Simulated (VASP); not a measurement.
# Adsorption of C2H2 on the (0 0 1) face of PtSe2, part 2 of 6

Wanted: the adsorption energy and geometry of C2H2 on the (0 0 1) face of PtSe2. The molecule starts over a hollow site, flat. The start is a cell from a database of measured crystal structures.

VASP 6.6.1, plane waves and PAW; the level of theory is named at each step.

So far. Step 2 (Relaxing the slab): The run ended after 5 ionic steps, 0.010 eV below its first step, once the forces on the free atoms met EDIFFG = -0.03.

The database entry behind the starting cell has ideal inner coordinates that were not refined, so it need not match the best structure at ambient conditions.

**3. Potential and states of the slab**

Level of this step: PBEsol; plane waves and PAW (Se, Pt) (VASP).

A static run writes the electrostatic potential without exchange and correlation (LVHAR), which is flat in the vacuum and gives the level to count from. The dipole correction cancels the field that unlike faces would set up across the vacuum.

Input file INCAR:

```
SYSTEM = PtSe2
PREC = Normal
ENCUT = 400
EDIFF = 1E-06
NELM = 120
ISMEAR = 0
SIGMA = 0.05
LREAL = Auto
ALGO = Fast
GGA = PS
NBANDS = 72
LASPH = .TRUE.
LORBIT = 11
LWAVE = .FALSE.
LCHARG = .TRUE.
IDIPOL = 3
LDIPOL = .TRUE.
DIPOL = 0.5 0.5 0.454
LVHAR = .TRUE.
LVACPOTAV = .TRUE.
LELF = .TRUE.
NEDOS = 1500
```

Input file POSCAR:

```
PtSe2
1.0
    7.4480012092      0.0000000000      0.0000000000
   -3.7240006046      6.4501582546      0.0000000000
    0.0000000000      0.0000000000     20.5310000000
Se Pt
8 4
Direct
    0.3333333300      0.1666666700      0.3920900100
    0.3333333300      0.6666666700      0.3920900100
    0.8333333300      0.1666666700      0.3920900100
    0.8333333300      0.6666666700      0.3920900100
    0.1666666700      0.3333333300      0.5166539441
    0.1666666700      0.8333333300      0.5166539441
    0.6666666700      0.3333333300      0.5166539441
    0.6666666700      0.8333333300      0.5166539441
    0.0000000000      0.0000000000      0.4543073972
    0.0000000000      0.5000000000      0.4543073972
    0.5000000000      0.0000000000      0.4543073972
    0.5000000000      0.5000000000      0.4543073972
```

Input file KPOINTS:

```
Automatic mesh
0
Gamma
3 3 1
0 0 0
```

Potentials, in the order of the species: Se and Pt (PBE family, release 64).

Run with:

```bash
$ mpirun -np 4 vasp_std
```

The log of the run:

```text
[banner, memory and clock lines left out]
running    4 mpi-ranks, on    1 nodes
 distrk:  each k-point on    4 cores,    1 groups
 distr:  one band on    1 cores,    4 groups

 POSCAR found type information on POSCAR SePt
 POSCAR found :  2 types and      12 ions
 [... a notice as in an earlier step ...]

 LDA part: xc-table for (Slater+PW92), standard interpolation
 POSCAR, INCAR and KPOINTS ok, starting setup
 FFT: planning ... GRIDC
 FFT: planning ... GRID_SOFT
 FFT: planning ... GRID
 WAVECAR not read
 entering main loop
       N       E                     dE             d eps       ncg     rms          rms(c)
DAV:   1     0.607754064277E+03    0.60775E+03   -0.25355E+04   432   0.742E+02
DAV:   2     0.148073128079E+02   -0.59295E+03   -0.54888E+03   648   0.163E+02
DAV:   3    -0.649749294130E+02   -0.79782E+02   -0.78539E+02   536   0.655E+01
DAV:   4    -0.668033340753E+02   -0.18284E+01   -0.18229E+01   536   0.113E+01
DAV:   5    -0.668376975211E+02   -0.34363E-01   -0.34357E-01   536   0.153E+00    0.260E+01
RMM:   6    -0.639860621734E+02    0.28516E+01   -0.16768E+01   470   0.110E+01    0.135E+01
RMM:   7    -0.632972980955E+02    0.68876E+00   -0.25043E+00   434   0.472E+00    0.635E+00
RMM:   8    -0.631101653947E+02    0.18713E+00   -0.29038E-01   498   0.178E+00    0.862E-01
RMM:   9    -0.631072777416E+02    0.28877E-02   -0.75214E-02   532   0.758E-01    0.369E-01
RMM:  10    -0.631075744890E+02   -0.29675E-03   -0.68226E-03   557   0.257E-01    0.313E-01
RMM:  11    -0.631082035569E+02   -0.62907E-03   -0.20884E-03   527   0.121E-01    0.263E-01
RMM:  12    -0.631075933208E+02    0.61024E-03   -0.16210E-03   530   0.121E-01    0.135E-01
RMM:  13    -0.631076066174E+02   -0.13297E-04   -0.21253E-04   550   0.408E-02    0.104E-01
RMM:  14    -0.631077231204E+02   -0.11650E-03   -0.15308E-04   531   0.323E-02    0.862E-02
RMM:  15    -0.631077971507E+02   -0.74030E-04   -0.77467E-05   541   0.176E-02    0.138E-01
RMM:  16    -0.631078512573E+02   -0.54107E-04   -0.34163E-05   545   0.138E-02    0.172E-02
RMM:  17    -0.631079374654E+02   -0.86208E-04   -0.15488E-05   551   0.972E-03    0.420E-02
RMM:  18    -0.631080095118E+02   -0.72046E-04   -0.53696E-06   467   0.501E-03    0.152E-02
RMM:  19    -0.631080375218E+02   -0.28010E-04   -0.28003E-06   451   0.384E-03    0.339E-03
RMM:  20    -0.631080532841E+02   -0.15762E-04   -0.93130E-07   422   0.194E-03    0.107E-03
RMM:  21    -0.631080568986E+02   -0.36146E-05   -0.31700E-07   373   0.110E-03    0.200E-03
RMM:  22    -0.631080584999E+02   -0.16013E-05   -0.94991E-08   283   0.695E-04    0.319E-04
RMM:  23    -0.631080595077E+02   -0.10078E-05   -0.36608E-08   277   0.634E-04    0.101E-03
RMM:  24    -0.631080605947E+02   -0.10870E-05   -0.72023E-09   240   0.540E-04    0.487E-04
RMM:  25    -0.631080610959E+02   -0.50126E-06   -0.10190E-09   224   0.529E-04
|                                                                             |
|           W    W    AA    RRRRR   N    N  II  N    N   GGGG   !!!           |
|           W    W   A  A   R    R  NN   N  II  NN   N  G    G  !!!           |
|           W    W  A    A  R    R  N N  N  II  N N  N  G       !!!           |
|           W WW W  AAAAAA  RRRRR   N  N N  II  N  N N  G  GGG   !            |
|           WW  WW  A    A  R   R   N   NN  II  N   NN  G    G                |
|           W    W  A    A  R    R  N    N  II  N    N   GGGG   !!!           |
|                                                                             |
|     Did not find any points to average over, which means that no vacuum     |
|     field-free region was found. Please increase the size of  your cell     |
|     in the dimension of the dipole correction to obtain accurate            |
|     workfunction values.                                                    |
|                                                                             |

   1 F= -.63108061E+02 E0= -.63108061E+02  d E =-.162616E-10
```

Run time: 37 s. Hardware: 4 MPI ranks of Intel Xeon 6975P-C (Granite Rapids), shared host; peak memory 0.85 GiB; 2.4 min of CPU time.

Parts of OUTCAR (step 3):

```text
 Subroutine GETGRP returns: Found  6 space group operations
 (whereof  6 operations were pure point group operations)

The static configuration has the point symmetry C_3v.

 Found      3 irreducible k-points:

   k-points           NKPTS =      3   k-points in BZ     NKDIM =      3   number of bands    NBANDS=     72

   NELECT =      88.0000    total number of electrons

 dipolmoment           0.000000      0.000000     -0.000207 electrons x Angstroem

 E-fermi :  -2.7926

 k-point     1 :       0.0000    0.0000    0.0000
  band No.  band energies     occupation
    ...
     40      -4.4039      2.00000
     41      -4.2064      2.00000
     42      -3.6010      2.00000
     43      -3.0674      2.00000
     44      -3.0674      2.00000
     45      -0.5674      0.00000
     46      -0.5674      0.00000
     47      -0.5674      0.00000
     48      -0.2078      0.00000
     49      -0.2078      0.00000
    ...

 k-point     2 :       0.3333    0.0000    0.0000
  band No.  band energies     occupation
    ...
     40      -3.6568      2.00000
     41      -3.5492      2.00000
     42      -3.2339      2.00000
     43      -3.1503      2.00000
     44      -3.1477      2.00000
     45      -1.3519      0.00000
     46      -1.2049      0.00000
     47      -1.1700      0.00000
     48      -1.1700      0.00000
     49      -0.6955      0.00000
    ...

  Total       -1.2950830     -1.2950830      0.3233363      0.0000000      0.0000000     -0.0000000
  in kB       -2.1037202     -2.1037202      0.5252243      0.0000000      0.0000000     -0.0000000
  external PRESSURE =      -1.2274054 kB  Pullay stress =       0.0000000 kB

 POSITION                                       TOTAL-FORCE (eV/Angst)
 -----------------------------------------------------------------------------------
      1.86200      1.07503      8.05000         0.000000      0.000000     -0.032553
     -0.00000      4.30011      8.05000        -0.000000     -0.000000     -0.032553
      5.58600      1.07503      8.05000         0.000000      0.000000     -0.032553
      3.72400      4.30011      8.05000        -0.000000     -0.000000     -0.032553
      0.00000      2.15005     10.60742         0.000000     -0.000000      0.023899
     -1.86200      5.37513     10.60742         0.000000      0.000000      0.023899
      3.72400      2.15005     10.60742         0.000000      0.000000      0.023899
      1.86200      5.37513     10.60742         0.000000      0.000000      0.023899
      0.00000      0.00000      9.32739        -0.000000     -0.000000      0.008654
     -1.86200      3.22508      9.32739        -0.000000     -0.000000      0.008654
      3.72400      0.00000      9.32739        -0.000000     -0.000000      0.008654
      1.86200      3.22508      9.32739        -0.000000     -0.000000      0.008654
 -----------------------------------------------------------------------------------
    total drift:                               -0.000002     -0.000001     -0.241257

  FREE ENERGIE OF THE ION-ELECTRON SYSTEM (eV)
  ---------------------------------------------------
  free  energy   TOTEN  =       -63.1080610959 eV

  energy  without entropy=      -63.1080610959  energy(sigma->0) =      -63.10806110

 vacuum level on the upper side and lower side of the slab         2.731         2.732

 total charge
# of ion       s       p       d       tot
------------------------------------------
    1        1.477   2.248   0.061   3.786
    2        1.477   2.248   0.061   3.786
    3        1.477   2.248   0.061   3.786
    4        1.477   2.248   0.061   3.786
    5        1.477   2.248   0.060   3.785
    6        1.477   2.248   0.060   3.785
    7        1.477   2.248   0.060   3.785
    8        1.477   2.248   0.060   3.785
    9        0.682   0.721   8.011   9.414
   10        0.682   0.721   8.011   9.414
   11        0.682   0.721   8.011   9.414
   12        0.682   0.721   8.011   9.414
--------------------------------------------------
tot         14.544  20.870  32.528  67.942

[... 5 parts as in an earlier step ...]

[... 3 further parts left out ...]
```

This step gave:

```yaml
electronic_cycles: 25
fermi_energy: -2.793 eV
dipole_moment: 0, 0, -2.07e-4 e·Å
vacuum_levels: 2.731, 2.732 eV
ionisation_potentials_of_the_upper_and_lower_face: 5.752, 5.753 eV
electron_affinities_of_the_upper_and_lower_face: 4.083, 4.084 eV
```

The density of states has structure finer than the step of the table below, so its rows give means over 1 eV, whole bins alone (the curve runs from -12.0 to 9.28 eV). Peaks (eV: height): total -2.3: 55.3, 1.9: 51.8, 7.2: 40.8, 7.7: 44.9; Se s -4.6: 0.918, -3.6: 0.783, 1.9: 1.29, 7.2: 0.891; Se p -1.4: 11.6, -0.1: 13.4, 1.9: 16.3, 2.7: 9.51; Se d 5.7: 1.61, 7.2: 2.09, 7.7: 2.11, 8.2: 2.42; Pt s -5.8: 4.38, -2.3: 2.92, 5.7: 4.49, 6.2: 2.83.

Means over bins of 0.083 eV. Table of density of states by energy, zero at the valence-band top; means over each step; values in states/eV/cell:

| energy (eV) | total | Se s | Se p | Se d | Pt s | Pt p | Pt d |
| --- | --- | --- | --- | --- | --- | --- | --- |
| -7 | 0 | 0 | 0 | 0 | 0 | 0 | 0 |
| -6 | 4.33 | 0.0906 | 1.12 | 0.0307 | 0.751 | 0.0298 | 0.902 |
| -5 | 16.2 | 0.257 | 3.74 | 0.135 | 0.484 | 0.268 | 7.70 |
| -4 | 13.2 | 0.240 | 2.90 | 0.0991 | 0.344 | 0.438 | 5.92 |
| -3 | 6.00 | 0.0546 | 0.686 | 0.0552 | 0.0486 | 0.0938 | 4.15 |
| -2 | 12.7 | 0.202 | 1.86 | 0.0907 | 0.582 | 0.376 | 7.47 |
| -1 | 13.2 | 0.122 | 4.46 | 0.0515 | 0.0473 | 0.925 | 4.21 |
| 0 | 6.28 | 0.00996 | 3.08 | 0.0161 | 0.00176 | 0.362 | 0.918 |
| 1 | 0.00196 | 9.0e-5 | 5.2e-4 | 3.2e-5 | 0 | 4.9e-5 | 6.4e-4 |
| 2 | 12.0 | 0.333 | 3.85 | 0.175 | 0.0163 | 0.0776 | 3.93 |
| 3 | 3.94 | 0.00511 | 1.70 | 0.0609 | 4.9e-4 | 0.00801 | 1.20 |
| 4 | 0.00116 | 1.6e-4 | 0 | 0 | 1.1e-4 | 0 | 0 |
| 5 | 3.48 | 0.155 | 0.196 | 0.195 | 0.475 | 0.118 | 0.0903 |
| 6 | 12.1 | 0.261 | 1.04 | 0.625 | 1.27 | 0.447 | 0.212 |
| 7 | 11.5 | 0.288 | 0.599 | 0.414 | 0.364 | 0.330 | 0.192 |
| 8 | 12.9 | 0.177 | 0.613 | 0.781 | 0.0373 | 0.878 | 0.225 |

Zero at the Fermi level. Planar average of the electrostatic potential against height:

| height (Å) | planar average of the electrostatic potential (eV) |
| --- | --- |
| 0.0 | 5.52 |
| 0.5 | 5.52 |
| 1.0 | 5.52 |
| 1.5 | 5.52 |
| 2.0 | 5.52 |
| 2.5 | 5.52 |
| 3.0 | 5.52 |
| 3.5 | 5.52 |
| 4.0 | 5.52 |
| 4.5 | 5.52 |
| 5.0 | 5.52 |
| 5.5 | 5.50 |
| 6.0 | 5.42 |
| 6.5 | 5.06 |
| 7.0 | 3.58 |
| 7.5 | -2.94 |
| 8.0 | -7.16 |
| 8.5 | -8.76 |
| 9.0 | -10.1 |
| 9.5 | -10.9 |
| 10.0 | -9.02 |
| 10.5 | -7.56 |
| 11.0 | -5.14 |
| 11.5 | 2.48 |
| 12.0 | 4.80 |
| 12.5 | 5.35 |
| 13.0 | 5.48 |
| 13.5 | 5.51 |
| 14.0 | 5.52 |
| 14.5 | 5.52 |
| 15.0 | 5.52 |
| 15.5 | 5.52 |
| 16.0 | 5.52 |
| 16.5 | 5.52 |
| 17.0 | 5.52 |
| 17.5 | 5.52 |
| 18.0 | 5.52 |
| 18.5 | 5.52 |
| 19.0 | 5.52 |
| 19.5 | 5.52 |
| 20.0 | 5.52 |

Density of states in the PAW spheres, an atom over height of the layer and energy from the Fermi level.

Ten even steps from '0' (0.00 states/eV) to '9' (3.31 states/eV), each cell a mean:
```
000
000
212
131
131
131
010
191
050
030
040
181
030
020
282
161
010
010
000
000
000
000
```
Columns: height of the layer (Å) from 8 to 10.6; rows upwards: energy from the Fermi level (eV) from -7.9 to 0.5.

ELF in the ca plane at fractional y = 0.000, with atoms of Pt within 0.2 Å of it. It is the smooth field of the valence electrons, not physical close to the nuclei.

Ten even steps from '0' (0.00) to '9' (0.72), each cell a mean:
```
00000000004000012451002532000000000000000000
00000000000000123443224432100000000000000000
00000000000012345654444565431000000000000000
00000000000124788874335788864200110000000000
00000000000136899974225899985310000000000000
00000000000136899974235899975210000000000000
00000000000013567764445677642100020000000000
00000000000001134444444443210000010000000000
00000000000000012442003432100000000000000000
00000000000000012451002542000000000000000000
00000000004000012451002532000000000000000000
00000000000000123443224432100000000000000000
00000000000012345654444565431000000000000000
00000000000124788874335788864200110000000000
00000000000136899974225899985310000000000000
00000000000136899974235899975210000000000000
00000000000013567764445677642100020000000000
00000000000001134444444443210000010000000000
00000000000000012442003432100000000000000000
00000000000000012451002542000000000000000000
```
Columns run along c (16.0 Å, from fractional 0.10 to 0.88 of the cell), rows up along a (7.4 Å). Atoms in or near the plane, at fractional coordinates: Pt at (0.45, 0.00), Pt at (0.45, 0.50).

Valence density in the ca plane at fractional y = 0.000, with atoms of Pt within 0.2 Å of it. It is the smooth field of the valence electrons, not physical close to the nuclei.

Values in e/Å³, 11 rows by 16 columns, each cell a mean:
```
0.0 0.0 0.0 0.0 0.0 0.0 0.0 0.3 1.9 1.3 0.1 0.0 0.0 0.0 0.0 0.0
0.0 0.0 0.0 0.0 0.0 0.0 0.1 0.2 0.5 0.4 0.2 0.0 0.0 0.0 0.0 0.0
0.0 0.0 0.0 0.0 0.0 0.0 0.1 0.3 0.2 0.3 0.3 0.0 0.0 0.0 0.0 0.0
0.0 0.0 0.0 0.0 0.0 0.0 0.1 0.3 0.4 0.4 0.2 0.0 0.0 0.0 0.0 0.0
0.0 0.0 0.0 0.0 0.0 0.0 0.0 0.2 1.5 1.1 0.1 0.0 0.0 0.0 0.0 0.0
0.0 0.0 0.0 0.0 0.0 0.0 0.0 0.3 2.5 1.8 0.1 0.0 0.0 0.0 0.0 0.0
0.0 0.0 0.0 0.0 0.0 0.0 0.0 0.2 1.1 0.8 0.1 0.0 0.0 0.0 0.0 0.0
0.0 0.0 0.0 0.0 0.0 0.0 0.1 0.3 0.3 0.3 0.2 0.0 0.0 0.0 0.0 0.0
0.0 0.0 0.0 0.0 0.0 0.0 0.1 0.3 0.2 0.3 0.3 0.0 0.0 0.0 0.0 0.0
0.0 0.0 0.0 0.0 0.0 0.0 0.0 0.2 0.8 0.6 0.2 0.0 0.0 0.0 0.0 0.0
0.0 0.0 0.0 0.0 0.0 0.0 0.0 0.3 2.3 1.6 0.1 0.0 0.0 0.0 0.0 0.0
```
Columns run along c (16.0 Å, from fractional 0.03 to 0.81 of the cell), rows up along a (7.4 Å). Atoms in or near the plane, at fractional coordinates: Pt at (0.45, 0.00), Pt at (0.45, 0.50).

Electrostatic potential energy in the ca plane at fractional y = 0.000, with atoms of Pt within 0.2 Å of it. With pseudopotentials it is smooth inside the atoms' cores, unlike the true potential.

Values in eV, 11 rows by 16 columns, each cell a mean:
```
  3   3   3   3   3   3   2  -3 -36 -27   0   2   3   3   3   3
  3   3   3   3   3   3   1  -2  -9  -7  -1   2   3   3   3   3
  3   3   3   3   3   3   1  -5  -2  -3  -4   2   3   3   3   3
  3   3   3   3   3   3   1  -3  -5  -4  -2   2   3   3   3   3
  3   3   3   3   3   3   2  -2 -33 -24   0   2   3   3   3   3
  3   3   3   3   3   3   2  -4 -39 -32   0   2   3   3   3   3
  3   3   3   3   3   3   2  -1 -24 -17   0   2   3   3   3   3
  3   3   3   3   3   3   1  -4  -2  -3  -3   2   3   3   3   3
  3   3   3   3   3   3   1  -4  -2  -3  -3   2   3   3   3   3
  3   3   3   3   3   3   2  -1 -18 -12   0   2   3   3   3   3
  3   3   3   3   3   3   2  -4 -38 -31   0   2   3   3   3   3
```
Columns run along c (16.0 Å, from fractional 0.03 to 0.81 of the cell; values clipped at the 3rd and 97th percentile), rows up along a (7.4 Å). Atoms in or near the plane, at fractional coordinates: Pt at (0.45, 0.00), Pt at (0.45, 0.50).

The map of layer states is cut here 0.5 eV above the Fermi level, so it leaves out the states above that.

The vacuum level lies 5.75 eV above the highest filled level at the upper face; both faces agree, as the slab has next to no dipole.

The program found no field-free point at its default tolerance, but its printed level agrees with the flat part of the planar average.

[end of part 2 of 6]

[Lines on the potential files, build, host, timing and source positions are cut from VASP's logs without a mark.]

[Logs are printed without paths, hosts, clocks, repeated set-up lines and the standing remarks that a program may print on its own settings, such as how far it seeks lower states.]

[Hosts, paths, dates, database ids (printed as entryN), source tags and the programs' standing remarks are cut or masked in the printed files.]

[Runs that stopped without an error message from VASP are left out.]

[In band tables of VASP the shares of atoms and orbitals are scaled to a sum of 1 inside the atoms' spheres.]
